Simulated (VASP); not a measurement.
# SrAlGe (P1) in VASP: notebook

SrAlGe is run at these levels: PBEsol; tasks: single point.

Program: VASP 6.6.1. These are calculated values, not measurements. Logs are shortened: lines on timing, memory, paths and dates and some standing lists are left out, and cuts for length are marked.

## (1) The cell of the first run

The typed cell holds 3 atoms: a = 4.297 Å, b = 4.297 Å, c = 4.779 Å, α = 90.00°, β = 90.00°, γ = 120.00°.

## (2) Single point, PBEsol

INCAR

```
ALGO     = Normal         # electronic algorithm
EDIFF    = 1E-6           # SCF threshold, eV
ENCUT    = 520            # plane-wave cutoff, eV
GGA      = PS             # functional
ISIF     = 2              # what is computed and relaxed
ISMEAR   = 1              # smearing method
LASPH    = True           # aspherical terms in the spheres
LCHARG   = False          # write CHGCAR
LREAL    = False          # projectors in reciprocal space
LWAVE    = False          # write WAVECAR
NBANDS   = 20             # bands
NELM     = 80             # most SCF steps
PREC     = Accurate       # precision mode
SIGMA    = 0.1            # smearing width, eV
```

KPOINTS

```
k-points
0
Gamma
  5 5 4
```

POSCAR

```
SrAlGe
1.0
    4.2965190000      0.0000000000      0.0000000000
   -2.1482600000      3.7208950000      0.0000000000
    0.0000000000      0.0000000000      4.7790220000
Sr Al Ge
1 1 1
Direct
    0.0332467588      0.0082119193      0.0014134320
    0.6336969530      0.3281149184      0.4948037217
    0.3260875054      0.6548711047      0.4993581800
```

Potentials or basis: VASP PAW PBE potentials, release 64 (Sr_sv, Al, Ge_d).

Command:

```
> cat potpaw_PBE.64/Sr_sv/POTCAR potpaw_PBE.64/Al/POTCAR potpaw_PBE.64/Ge_d/POTCAR > POTCAR
> mpirun -np 1 vasp_std > vasp.out
```

OUTCAR:

```text
EDIFF = 1E-6
   ENCUT = 520
   GGA = PS
   ISIF = 2
   ISMEAR = 1
   LASPH = True
   LREAL = False
   NELM = 80
   PREC = Accurate

 ion  position               nearest neighbor table
   1  0.033  0.008  0.001-   2 3.25   2 3.30   3 3.39   3 3.39   3 3.40   3 3.40   2 3.47   2 3.51
                             3 3.55   3 3.56   2 3.57   2 3.61
   2  0.634  0.328  0.495-   3 2.36   3 2.51   3 2.58   1 3.25   1 3.30   1 3.47   1 3.51   1 3.57
                             1 3.61
   3  0.326  0.655  0.499-   2 2.36   2 2.51   2 2.58   1 3.39   1 3.39   1 3.40   1 3.40   1 3.55
                             1 3.56

  LATTYP: Found a hexagonal cell.
 ALAT       =     4.2965190000
 C/A-ratio  =     1.1123009115

  Lattice vectors:

 A1 = (   4.2965190000,   0.0000000000,   0.0000000000)
 A2 = (  -2.1482600000,   3.7208950000,   0.0000000000)
 A3 = (   0.0000000000,   0.0000000000,   4.7790220000)

Analysis of symmetry for initial positions (statically):
=====================================================================
 Subroutine PRICEL returns:
 Original cell was already a primitive cell.

 Routine SETGRP: Setting up the symmetry group for a
 hexagonal supercell.

 Subroutine GETGRP returns: Found  1 space group operations
 (whereof  1 operations were pure point group operations)
 out of a pool of 24 trial point group operations.

The static configuration has the point symmetry C_1 .

Analysis of symmetry for dynamics (positions and initial velocities):
=====================================================================
 Subroutine PRICEL returns:
 Original cell was already a primitive cell.

 Routine SETGRP: Setting up the symmetry group for a
 hexagonal supercell.

 Subroutine GETGRP returns: Found  1 space group operations
 (whereof  1 operations were pure point group operations)
 out of a pool of 24 trial point group operations.

The dynamic configuration has the point symmetry C_1 .

 Subroutine INISYM returns: Found  1 space group operations
 (whereof  1 operations are pure point group operations),
 and found     1 'primitive' translations

----------------------------------------------------------------------------------------

                                     Primitive cell

  volume of cell :      76.4017

  direct lattice vectors                    reciprocal lattice vectors
     4.296519000  0.000000000  0.000000000     0.232746556  0.134376304  0.000000000
    -2.148260000  3.720895000  0.000000000     0.000000000  0.268752545  0.000000000
     0.000000000  0.000000000  4.779022000     0.000000000  0.000000000  0.209247834

  length of vectors
     4.296519000  4.296519595  4.779022000     0.268752582  0.268752545  0.209247834

  position of ions in fractional coordinates (direct lattice)
     0.033246759  0.008211919  0.001413432
     0.633696953  0.328114918  0.494803722
     0.326087505  0.654871105  0.499358180

  ion indices of the primitive-cell ions
   primitive index   ion index
                 1           1
                 2           2
                 3           3

----------------------------------------------------------------------------------------

 KPOINTS: k-points

Automatic generation of k-mesh.
 Grid dimensions read from file:
 generate k-points for:    5    5    4

 Generating k-lattice:

  Cartesian coordinates                     Fractional coordinates (reciprocal lattice)
     0.046549311  0.026875261  0.000000000     0.200000000 -0.000000000  0.000000000
     0.000000000  0.053750509  0.000000000     0.000000000  0.200000000  0.000000000
     0.000000000  0.000000000  0.052311958     0.000000000  0.000000000  0.250000000

  Length of vectors
     0.053750516  0.053750509  0.052311958

  Shift w.r.t. Gamma in fractional coordinates (k-lattice)
     0.000000000  0.000000000  0.000000000

 Subroutine IBZKPT returns following result:
 ===========================================

 Found     51 irreducible k-points:

 Following reciprocal coordinates:
            Coordinates               Weight
  0.000000  0.000000  0.000000      1.000000
  0.200000 -0.000000  0.000000      2.000000
  0.000000  0.200000  0.000000      2.000000
 -0.200000  0.200000  0.000000      2.000000
  0.400000 -0.000000  0.000000      2.000000
  0.000000  0.400000  0.000000      2.000000
[... 16 lines left out ...]
 -0.400000  0.400000  0.250000      2.000000
 -0.400000  0.000000  0.250000      2.000000
 [... further k-points ...]
   k-points           NKPTS =     51   k-points in BZ     NKDIM =     51   number of bands    NBANDS=     20
   number of dos      NEDOS =    301   number of ions     NIONS =      3
   total plane-waves  NPLWV =  36864
   dimension x,y,z NGX =    32 NGY =   32 NGZ =   36
   dimension x,y,z NGXF=    64 NGYF=   64 NGZF=   72
   ions per type =               1   1   1
   NGX,Y,Z   is equivalent  to a cutoff of  12.38, 12.38, 12.52 a.u.
   NGXF,Y,Z  is equivalent  to a cutoff of  24.76, 24.76, 25.05 a.u.
 SYSTEM =  unknown system
   PREC   = accura    normal or accurate (medium, high low for compatibility)
   ISTART =      0    job   : 0-new  1-cont  2-samecut
   ICHARG =      2    charge: 1-file 2-atom 10-const
   ISPIN  =      1    spin polarized calculation?
   LNONCOLLINEAR =      F non collinear calculations
   LSORBIT =      F    spin-orbit coupling
   LASPH  =      T    aspherical Exc in radial PAW
   ENCUT  =  520.0 eV  38.22 Ry    6.18 a.u.   7.99  7.99  8.89*2*pi/ulx,y,z
   NELM   =     80;   NELMIN=  2; NELMDL= -5     # of ELM steps
   EDIFF  = 0.1E-05   stopping-criterion for ELM
   LREAL  =      F    real-space projection
   EDIFFG = 0.1E-04   stopping-criterion for IOM
   NSW    =      0    number of steps for IOM
   IBRION =     -1    ionic relax: 0-MD 1-quasi-New 2-CG
   NFREE  =      0    steps in history (QN), initial steepest desc. (CG)
   ISIF   =      2    stress and relaxation
   ISYM   =      2    0-nonsym 1-usesym 2-fastsym
   POTIM  = 0.5000    time-step for ionic-motion
   TEBEG  =    0.0;   TEEND  =   0.0 temperature during run
   PSTRESS=    0.0 pullay stress
   NELECT =      27.0000    total number of electrons
   NUPDOWN=      -1.0000    fix difference up-down
   EMIN   =  10.00;   EMAX   =-10.00  energy-range for DOS
   EFERMI =   0.00;   METHOD = LEGACY
   ISMEAR =     1;   SIGMA  =   0.10  broadening in eV -4-tet -1-fermi 0-gaus
   EFERMI_NEDOS =   21; number of points for ismear=-14 and -15
   IALGO  =     38    algorithm
   IMIX   =      4    mixing-type and parameters
     AMIX     =   0.40;   BMIX     =  1.00
     AMIX_MAG =   1.60;   BMIX_MAG =  1.00
  volume/ion in A,a.u.               =      25.47       171.86
  Fermi-wavevector in a.u.,A,eV,Ry     =   1.157431  2.187227 18.226990  1.339646
  Thomas-Fermi vector in A             =   2.294042
   LORBIT       =      0    0 simple, 1 ext, 2 COOP (PROOUT), +10 PAW based schemes
   GGA     = PS    functional components
   LHFCALC =     F    Hartree Fock is set to
   AEXX    =    0.0000 exact exchange contribution
   IVDW    =     0    specifies the selected vdW correction
   LEPSILON=     F    determine dielectric tensor
   LRPA    =     F    only Hartree local field effects (RPA)
 non-spin polarized calculation
 Methfessel and Paxton  Order N= 1 SIGMA  =   0.10
  energy-cutoff  :      520.00
  volume of cell :       76.40
 maximum number of plane-waves:      2082
   NGX = 15   NGY = 15   NGZ = 17

 number of electron      26.9999996 magnetization

 Free energy of the ion-electron system (eV)
  ---------------------------------------------------
  ext. energy  EPLUGINS =         0.00000000
  ---------------------------------------------------
  free energy    TOTEN  =       -12.20609596 eV

  energy without entropy =      -12.20546432  energy(sigma->0) =      -12.20588541

 E-fermi :   4.2826     XC(G=0):  -9.5138

 val. band max:        4.2446755816   @ k =   0.2000   0.2000   0.5000
 cond. band min:       4.2946269866   @ k =   0.0000   0.2000   0.0000
 fundamental gap:      0.0499514050
 Fermi energy:         4.2826092239

 k-point     1 :       0.0000    0.0000    0.0000
  band No.  band energies     occupation
      1     -31.0507      2.00000
      2     -19.9104      2.00000
      3     -19.9022      2.00000
      4     -19.8767      2.00000
      5     -19.8756      2.00000
      6     -19.8666      2.00000
[... 12 lines left out ...]
     19       8.5618      0.00000
     20       8.6455      0.00000

 k-point     2 :       0.2000   -0.0000    0.0000
  band No.  band energies     occupation
      1     -31.0473      2.00000
      2     -19.9100      2.00000
      3     -19.9018      2.00000
      4     -19.8759      2.00000
      5     -19.8756      2.00000
      6     -19.8671      2.00000
[... 12 lines left out ...]
     19       8.1012      0.00000
     20       8.2732      0.00000

 k-point     3 :       0.0000    0.2000    0.0000
  band No.  band energies     occupation
      1     -31.0473      2.00000
      2     -19.9097      2.00000
      3     -19.9019      2.00000
      4     -19.8761      2.00000
      5     -19.8758      2.00000
      6     -19.8670      2.00000
[... 12 lines left out ...]
     19       8.2880      0.00000
     20       8.5648      0.00000

 k-point     4 :      -0.2000    0.2000    0.0000
  band No.  band energies     occupation
      1     -31.0473      2.00000
      2     -19.9101      2.00000
      3     -19.9010      2.00000
      4     -19.8764      2.00000
      5     -19.8762      2.00000
      6     -19.8667      2.00000
[... 12 lines left out ...]
     19       8.1046      0.00000
     20       8.6402      0.00000

 k-point     5 :       0.4000   -0.0000    0.0000
  band No.  band energies     occupation
      1     -31.0418      2.00000
      2     -19.9096      2.00000
      3     -19.9008      2.00000
      4     -19.8761      2.00000
      5     -19.8741      2.00000
      6     -19.8679      2.00000
[... 12 lines left out ...]
     19       9.1656      0.00000
     20      10.2197      0.00000
[... 353 lines left out ...]
      6     -19.8678      2.00000
[... 12 lines left out ...]
     19       9.5925      0.00000
     20      10.1702      0.00000

 k-point    22 :       0.0000    0.4000    0.2500
  band No.  band energies     occupation
      1     -31.0412      2.00000
      2     -19.9089      2.00000
      3     -19.9012      2.00000
      4     -19.8767      2.00000
      5     -19.8740      2.00000
      6     -19.8675      2.00000
[... 12 lines left out ...]
     19       9.5977      0.00000
     20      10.1613      0.00000

 k-point    23 :      -0.4000    0.4000    0.2500
  band No.  band energies     occupation
      1     -31.0412      2.00000
      2     -19.9098      2.00000
      3     -19.8990      2.00000
      4     -19.8771      2.00000
      5     -19.8752      2.00000
      6     -19.8672      2.00000
[... 12 lines left out ...]
     19       9.5445      0.00000
     20      10.0289      0.00000

 k-point    24 :      -0.4000    0.0000    0.2500
  band No.  band energies     occupation
      1     -31.0411      2.00000
      2     -19.9096      2.00000
      3     -19.9009      2.00000
      4     -19.8764      2.00000
      5     -19.8738      2.00000
      6     -19.8678      2.00000
[... 12 lines left out ...]
     19       9.6178      0.00000
     20      10.1792      0.00000

 [... further k-points ...]
[... 5 lines left out ...]
  --------------------------------------------------------------------------------------
  -------------------------------------------------------------------------------------
  Total        0.3728929     -0.4140585     -0.6722496     -0.5404515      0.0296893      0.0377838
  in kB        7.8197261     -8.6829870    -14.0973652    -11.3335017      0.6225976      0.7923435
  external PRESSURE =      -4.9868754 kB  Pullay stress =       0.0000000 kB

 VOLUME and BASIS-vectors are now :
 -----------------------------------------------------------------------------
  energy-cutoff  :      520.00
  volume of cell :       76.40
      direct lattice vectors                 reciprocal lattice vectors
     4.296519000  0.000000000  0.000000000     0.232746556  0.134376304  0.000000000
    -2.148260000  3.720895000  0.000000000     0.000000000  0.268752545  0.000000000
     0.000000000  0.000000000  4.779022000     0.000000000  0.000000000  0.209247834

 POSITION                                       TOTAL-FORCE (eV/Angst)
 -----------------------------------------------------------------------------------
      0.12520      0.03056      0.00675        -0.556434     -0.221346     -0.078225
      2.01781      1.22088      2.36468         1.513652     -0.199812      0.055662
     -0.00579      2.43671      2.38644        -0.957218      0.421158      0.022563
 -----------------------------------------------------------------------------------
    total drift:                                0.000452      0.000092     -0.000369

  FREE ENERGIE OF THE ION-ELECTRON SYSTEM (eV)
  ---------------------------------------------------
  free  energy   TOTEN  =       -12.2060959565 eV

  energy  without entropy=      -12.2054643174  energy(sigma->0) =      -12.20588541
```

Wall time 21 s (1 thread of Intel Xeon 6975P-C (Granite Rapids), shared host); peak memory 0.24 GiB.

What came out:

| Quantity | Value |
| --- | --- |
| Free energy | -12.2061 eV |
| Pressure | -0.5 GPa |
| Largest force | 1.528 eV/Å |

Forces in eV/Å, atoms in the order of the input:
```
Sr  -0.556 -0.221 -0.078
Al   1.514 -0.200  0.056
Ge  -0.957  0.421  0.023
```

Levels at points of the mesh, in eV from the Fermi level:
```csv
k point,band 9,band 10,band 11,band 12,band 13,band 14,band 15,band 16,band 17,band 18
"(0.00, 0.00, 0.00)",-17.30,-10.22,-1.66,-1.49,-0.96,-0.62,0.52,2.50,2.91,4.03
"(0.00, 0.00, 0.50)",-17.29,-9.71,-4.14,-1.24,-0.53,0.75,1.23,1.91,2.55,2.63
```

Caveat: the PAW data sets were made with another functional, which shifts forces and pressure a little.

## (3) Single point, PBEsol

INCAR

```
PREC = Accurate
ENCUT = 520
EDIFF = 1E-6
ISMEAR = 1
SIGMA = 0.1
LREAL = False
LASPH = True
NELM = 100
ALGO = Normal
ISIF = 2
LWAVE = False
LCHARG = True
GGA = PS
LELF = True
LVHAR = True
NBANDS = 20
```

KPOINTS

```
Automatic mesh
0
Gamma
  5 5 4
```

POSCAR

```
SrAlGe
1.0
    4.2965190000      0.0000000000      0.0000000000
   -2.1482600000      3.7208950000      0.0000000000
    0.0000000000      0.0000000000      4.7790220000
Sr Al Ge
1 1 1
Direct
    0.0309823790      0.0073606379      0.0011828631
    0.6383273045      0.3273479944      0.4949677834
    0.3237215571      0.6564893125      0.4994246851
```

Potentials or basis: VASP PAW PBE potentials, release 64 (Sr_sv, Al, Ge_d).

Command:

```
> cat potpaw_PBE.64/Sr_sv/POTCAR potpaw_PBE.64/Al/POTCAR potpaw_PBE.64/Ge_d/POTCAR > POTCAR
> mpirun -np 1 vasp_std > vasp.out
```

It took 25 s on 1 thread of Intel Xeon 6975P-C (Granite Rapids), shared host; peak memory 0.23 GiB.

The run converged. Its results:

- Free energy: -12.2528 eV
- Pressure: -0.7 GPa
- Largest force: 1.140 eV/Å

Forces on the atoms (eV/Å):
```
Sr  -0.517 -0.195 -0.071
Al   1.136 -0.072  0.052
Ge  -0.619  0.267  0.019
```

Stress tensor (GPa, compression positive):
```
 0.24 -0.62  0.07
-0.62 -0.91  0.05
 0.07  0.05 -1.52
```

Levels at points of the mesh, in eV from the Fermi level:
```csv
k point,band 11,band 12,band 13,band 14,band 15,band 16
"(0.00, 0.00, 0.00)",-1.66,-1.41,-1.03,-0.62,0.54,2.59
"(0.00, 0.00, 0.50)",-4.13,-1.17,-0.61,0.76,1.29,1.84
```

Caveat: the PAW data sets were made with another functional, which shifts forces and pressure a little.
